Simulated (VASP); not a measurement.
# TePd3 (I4/mmm) in VASP: single point with r2SCAN

Aim: the single point of TePd3 with r2SCAN.

Program: VASP 6.6.1. These are calculated values, not measurements. Logs are shortened: lines on timing, memory, paths and dates and some standing lists are left out, and cuts for length are marked.

## 1. The cell of the first run

Symmetry: I4/mmm, No. 139, tetragonal system. Conventional cell: a = 4.597 Å, b = 4.597 Å, c = 6.535 Å, α = 90.00°, β = 90.00°, γ = 90.00°. Within 3.7 Å of Te (site symmetry 4/mmm) lie 14 Pd at 2.82 to 3.27 Å. Within 3.7 Å of Pd (site symmetry -4m2) lie 4 Te at 2.82 Å and 10 Pd at 2.82 to 3.27 Å. Pd (site symmetry 4/mmm) has 8 Pd at 2.82 Å and 6 Te at 3.25 to 3.27 Å within 3.7 Å.

## 2. Single point, r2SCAN

Input file POSCAR:

```
TePd3
1.0
   -2.2986809100      2.2986809100      3.2676985100
    2.2986809100     -2.2986809100      3.2676985100
    2.2986809100      2.2986809100     -3.2676985100
Te Pd
1 3
Direct
    0.0000000000      0.0000000000      0.0000000000
    0.7500000000      0.2500000000      0.5000000000
    0.2500000000      0.7500000000      0.5000000000
    0.5000000000      0.5000000000      0.0000000000
```

Input file INCAR.step1:

```
SYSTEM = TePd3
PREC = Accurate
ENCUT = 520
ISMEAR = 0
SIGMA = 0.1
LREAL = .FALSE.
LASPH = .TRUE.
NELM = 80
NBANDS = 26
GGA = PE
ALGO = Normal
EDIFF = 1E-4
LWAVE = .TRUE.
LCHARG = .FALSE.
```

Input file INCAR.step2:

```
SYSTEM = TePd3
PREC = Accurate
ENCUT = 520
EDIFF = 1E-7
ISMEAR = 0
SIGMA = 0.1
LREAL = .FALSE.
LASPH = .TRUE.
NELM = 80
ALGO = Normal
ISIF = 2
LWAVE = .FALSE.
LCHARG = .FALSE.
METAGGA = R2SCAN
LMIXTAU = .TRUE.
NBANDS = 26
ISTART = 1
```

Input file KPOINTS:

```
Automatic mesh
0
G
  14 14 14
  0 0 0
```

Potentials or basis: VASP PAW PBE potentials, release 64 (Te, Pd).

The run is started by

```bash
$ cat potpaw_PBE.64/Te/POTCAR potpaw_PBE.64/Pd/POTCAR > POTCAR
$ cp INCAR.step1 INCAR
$ mpirun -np 1 vasp_std > vasp.out
$ cp INCAR.step2 INCAR
$ mpirun -np 1 vasp_std > vasp.out
```

OUTCAR:

```text
SYSTEM = TePd3
   PREC = Accurate
   ENCUT = 520
   EDIFF = 1E-7
   ISMEAR = 0
   LREAL = .FALSE.
   LASPH = .TRUE.
   NELM = 80
   ISIF = 2
   METAGGA = R2SCAN
   ISTART = 1

 ion  position               nearest neighbor table
   1  0.000  0.000  0.000-   2 2.82   3 2.82   2 2.82   3 2.82   2 2.82   3 2.82   2 2.82   3 2.82
                             4 3.25   4 3.25   4 3.25   4 3.25   4 3.27   4 3.27
   2  0.750  0.250  0.500-   4 2.82   1 2.82   1 2.82   4 2.82   1 2.82   4 2.82   4 2.82   1 2.82
                             3 3.25   3 3.25   3 3.25   3 3.25   3 3.27   3 3.27
   3  0.250  0.750  0.500-   1 2.82   4 2.82   1 2.82   4 2.82   1 2.82   4 2.82   1 2.82   4 2.82
                             2 3.25   2 3.25   2 3.25   2 3.25   2 3.27   2 3.27
   4  0.500  0.500  0.000-   3 2.82   2 2.82   2 2.82   3 2.82   2 2.82   3 2.82   3 2.82   2 2.82
                             1 3.25   1 3.25   1 3.25   1 3.25   1 3.27   1 3.27

  LATTYP: Found a body centered tetragonal cell.
 ALAT       =     4.5973618200
 C/A-ratio  =     1.4215537684

  Lattice vectors:

 A1 = (  -2.2986809100,   2.2986809100,   3.2676985100)
 A2 = (   2.2986809100,  -2.2986809100,   3.2676985100)
 A3 = (   2.2986809100,   2.2986809100,  -3.2676985100)

Analysis of symmetry for initial positions (statically):
=====================================================================
 Subroutine PRICEL returns:
 Original cell was already a primitive cell.

 Routine SETGRP: Setting up the symmetry group for a
 body centered tetragonal supercell.

 Subroutine GETGRP returns: Found 16 space group operations
 (whereof 16 operations were pure point group operations)
 out of a pool of 16 trial point group operations.

The static configuration has the point symmetry D_4h.

Analysis of symmetry for dynamics (positions and initial velocities):
=====================================================================
 Subroutine PRICEL returns:
 Original cell was already a primitive cell.

 Routine SETGRP: Setting up the symmetry group for a
 body centered tetragonal supercell.

 Subroutine GETGRP returns: Found 16 space group operations
 (whereof 16 operations were pure point group operations)
 out of a pool of 16 trial point group operations.

The dynamic configuration has the point symmetry D_4h.

 Subroutine INISYM returns: Found 16 space group operations
 (whereof 16 operations are pure point group operations),
 and found     1 'primitive' translations

----------------------------------------------------------------------------------------

                                     Primitive cell

  volume of cell :      69.0652

  direct lattice vectors                    reciprocal lattice vectors
    -2.298680910  2.298680910  3.267698510     0.000000000  0.217516054  0.153012892
     2.298680910 -2.298680910  3.267698510     0.217516054  0.000000000  0.153012892
     2.298680910  2.298680910 -3.267698510     0.217516054  0.217516054  0.000000000

  length of vectors
     4.609308126  4.609308126  4.609308126     0.265943939  0.265943939  0.307614153

  position of ions in fractional coordinates (direct lattice)
     0.000000000  0.000000000  0.000000000
     0.750000000  0.250000000  0.500000000
     0.250000000  0.750000000  0.500000000
     0.500000000  0.500000000  0.000000000

  ion indices of the primitive-cell ions
   primitive index   ion index
                 1           1
                 2           2
                 3           3
                 4           4

----------------------------------------------------------------------------------------

 KPOINTS: Automatic mesh

Automatic generation of k-mesh.
 Grid dimensions read from file:
 generate k-points for:   14   14   14

 Generating k-lattice:

  Cartesian coordinates                     Fractional coordinates (reciprocal lattice)
     0.000000000  0.015536861  0.010929492     0.071428571  0.000000000 -0.000000000
     0.015536861  0.000000000  0.010929492     0.000000000  0.071428571 -0.000000000
     0.015536861  0.015536861  0.000000000     0.000000000  0.000000000  0.071428571

  Length of vectors
     0.018995996  0.018995996  0.021972440

  Shift w.r.t. Gamma in fractional coordinates (k-lattice)
     0.000000000  0.000000000  0.000000000

 Subroutine IBZKPT returns following result:
 ===========================================

 Found    244 irreducible k-points:

 Following reciprocal coordinates:
            Coordinates               Weight
  0.000000  0.000000  0.000000      1.000000
  0.071429  0.000000 -0.000000      8.000000
  0.142857  0.000000 -0.000000      8.000000
  0.214286  0.000000 -0.000000      8.000000
  0.285714  0.000000 -0.000000      8.000000
  0.357143  0.000000 -0.000000      8.000000
[... 16 lines left out ...]
  0.214286  0.142857 -0.000000     16.000000
  0.285714  0.142857  0.000000     16.000000
 [... further k-points ...]
   k-points           NKPTS =    244   k-points in BZ     NKDIM =    244   number of bands    NBANDS=     26
   number of dos      NEDOS =    301   number of ions     NIONS =      4
   total plane-waves  NPLWV =  46656
   dimension x,y,z NGX =    36 NGY =   36 NGZ =   36
   dimension x,y,z NGXF=    72 NGYF=   72 NGZF=   72
   ions per type =               1   3
   NGX,Y,Z   is equivalent  to a cutoff of  12.98, 12.98, 12.98 a.u.
   NGXF,Y,Z  is equivalent  to a cutoff of  25.97, 25.97, 25.97 a.u.
 SYSTEM =  TePd3
   PREC   = accura    normal or accurate (medium, high low for compatibility)
   ISTART =      1    job   : 0-new  1-cont  2-samecut
   ICHARG =      0    charge: 1-file 2-atom 10-const
   ISPIN  =      1    spin polarized calculation?
   LNONCOLLINEAR =      F non collinear calculations
   LSORBIT =      F    spin-orbit coupling
   LASPH  =      T    aspherical Exc in radial PAW
   ENCUT  =  520.0 eV  38.22 Ry    6.18 a.u.   8.57  8.57  8.57*2*pi/ulx,y,z
   NELM   =     80;   NELMIN=  2; NELMDL=  0     # of ELM steps
   EDIFF  = 0.1E-06   stopping-criterion for ELM
   LREAL  =      F    real-space projection
   EDIFFG = 0.1E-05   stopping-criterion for IOM
   NSW    =      0    number of steps for IOM
   IBRION =     -1    ionic relax: 0-MD 1-quasi-New 2-CG
   NFREE  =      0    steps in history (QN), initial steepest desc. (CG)
   ISIF   =      2    stress and relaxation
   ISYM   =      2    0-nonsym 1-usesym 2-fastsym
   POTIM  = 0.5000    time-step for ionic-motion
   TEBEG  =    0.0;   TEEND  =   0.0 temperature during run
   PSTRESS=    0.0 pullay stress
   NELECT =      36.0000    total number of electrons
   NUPDOWN=      -1.0000    fix difference up-down
   EMIN   =  10.00;   EMAX   =-10.00  energy-range for DOS
   EFERMI =   0.00;   METHOD = LEGACY
   ISMEAR =     0;   SIGMA  =   0.10  broadening in eV -4-tet -1-fermi 0-gaus
   EFERMI_NEDOS =   21; number of points for ismear=-14 and -15
   IALGO  =     38    algorithm
   IMIX   =      4    mixing-type and parameters
     AMIX     =   0.40;   BMIX     =  1.00
     AMIX_MAG =   1.60;   BMIX_MAG =  1.00
  volume/ion in A,a.u.               =      17.27       116.52
  Fermi-wavevector in a.u.,A,eV,Ry     =   1.317516  2.489744 23.617650  1.735848
  Thomas-Fermi vector in A             =   2.447551
   LORBIT       =      0    0 simple, 1 ext, 2 COOP (PROOUT), +10 PAW based schemes
   METAGGA = R2SCAN    functional components
   LHFCALC =     F    Hartree Fock is set to
   AEXX    =    0.0000 exact exchange contribution
   IVDW    =     0    specifies the selected vdW correction
   LEPSILON=     F    determine dielectric tensor
   LRPA    =     F    only Hartree local field effects (RPA)
 non-spin polarized calculation
 Gauss-broadening in eV      SIGMA  =   0.10
  energy-cutoff  :      520.00
  volume of cell :       69.07
 maximum number of plane-waves:      1875
 NGX is ok and might be reduce to    36
   NGX = 17   NGY = 17   NGZ = 17

 number of electron      36.0000001 magnetization

 Free energy of the ion-electron system (eV)
  ---------------------------------------------------
  ext. energy  EPLUGINS =         0.00000000
  ---------------------------------------------------
  free energy    TOTEN  =       -95.13369028 eV

  energy without entropy =      -95.12462509  energy(sigma->0) =      -95.12915769

 E-fermi :   9.9640     XC(G=0): -13.0550

 val. band max:        9.9620295897   @ k =   0.5000   0.2143   0.0714
 cond. band min:       9.9672182159   @ k =  -0.2857  -0.4286   0.2143
 fundamental gap:      0.0051886263
 Fermi energy:         9.9639589399

 k-point     1 :       0.0000    0.0000    0.0000
  band No.  band energies     occupation
      1      -3.5240      2.00000
      2       4.3746      2.00000
      3       4.3776      2.00000
      4       4.3776      2.00000
      5       5.4604      2.00000
      6       5.4654      2.00000
[... 18 lines left out ...]
     25      17.6530      0.00000
     26      17.7088      0.00000

 k-point     2 :       0.0714    0.0000   -0.0000
  band No.  band energies     occupation
      1      -3.4941      2.00000
      2       4.3019      2.00000
      3       4.3655      2.00000
      4       4.3673      2.00000
      5       5.5161      2.00000
      6       5.5211      2.00000
[... 18 lines left out ...]
     25      17.6607      0.00000
     26      17.6905      0.00000

 k-point     3 :       0.1429    0.0000   -0.0000
  band No.  band energies     occupation
      1      -3.4085      2.00000
      2       4.1153      2.00000
      3       4.3460      2.00000
      4       4.3476      2.00000
      5       5.6659      2.00000
      6       5.6707      2.00000
[... 572 lines left out ...]
 k-point    23 :       0.2143    0.1429   -0.0000
  band No.  band energies     occupation
      1      -3.1103      2.00000
      2       3.6103      2.00000
      3       4.2483      2.00000
      4       4.6235      2.00000
      5       5.8877      2.00000
      6       6.2671      2.00000
[... 18 lines left out ...]
     25      18.3210      0.00000
     26      19.4998      0.00000

 k-point    24 :       0.2857    0.1429    0.0000
  band No.  band energies     occupation
      1      -2.9777      2.00000
      2       3.4994      2.00000
      3       4.2956      2.00000
      4       4.5360      2.00000
      5       6.0047      2.00000
      6       6.2872      2.00000
[... 18 lines left out ...]
     25      18.4107      0.00000
     26      20.1230      0.00000

 [... further k-points ...]

------------------------ aborting loop because EDIFF is reached ----------------------------------------

  FORCE on cell =-STRESS in cart. coord.  units (eV):
  Direction    XX          YY          ZZ          XY          YZ          ZX
  --------------------------------------------------------------------------------------
  -------------------------------------------------------------------------------------
  Total       -1.3972717     -1.3972717     -1.4134067      0.0000000      0.0000000     -0.0000000
  in kB      -32.4139606    -32.4139606    -32.7882595      0.0000000      0.0000000     -0.0000000
  external PRESSURE =     -32.5387269 kB  Pullay stress =       0.0000000 kB

 VOLUME and BASIS-vectors are now :
 -----------------------------------------------------------------------------
  energy-cutoff  :      520.00
  volume of cell :       69.07
      direct lattice vectors                 reciprocal lattice vectors
    -2.298680910  2.298680910  3.267698510     0.000000000  0.217516054  0.153012892
     2.298680910 -2.298680910  3.267698510     0.217516054  0.000000000  0.153012892
     2.298680910  2.298680910 -3.267698510     0.217516054  0.217516054  0.000000000

 POSITION                                       TOTAL-FORCE (eV/Angst)
 -----------------------------------------------------------------------------------
      0.00000      0.00000      0.00000        -0.000000      0.000000      0.000000
      0.00000      2.29868      1.63385         0.000000      0.000000     -0.000000
      2.29868      0.00000      1.63385         0.000000     -0.000000     -0.000000
      0.00000      0.00000      3.26770        -0.000000      0.000000      0.000000
 -----------------------------------------------------------------------------------
    total drift:                               -0.000000      0.000000      0.000000

  FREE ENERGIE OF THE ION-ELECTRON SYSTEM (eV)
  ---------------------------------------------------
  free  energy   TOTEN  =       -95.1336902777 eV

  energy  without entropy=      -95.1246250948  energy(sigma->0) =      -95.12915769
```

Wall time 18 min (1 thread of AMD EPYC 9R45 (Zen 5), shared host); peak memory 0.47 GiB.

What came out:

* Free energy: -95.1337 eV
* Pressure: -3.3 GPa
* Band gap on the k mesh: zero (bands 18 and 19 overlap by 2.21 eV)

Caveat: the cell stands under tension; the PAW data sets were made with another functional, which shifts forces and pressure a little; spin-orbit coupling is left out, which moves the levels of the heavy elements.
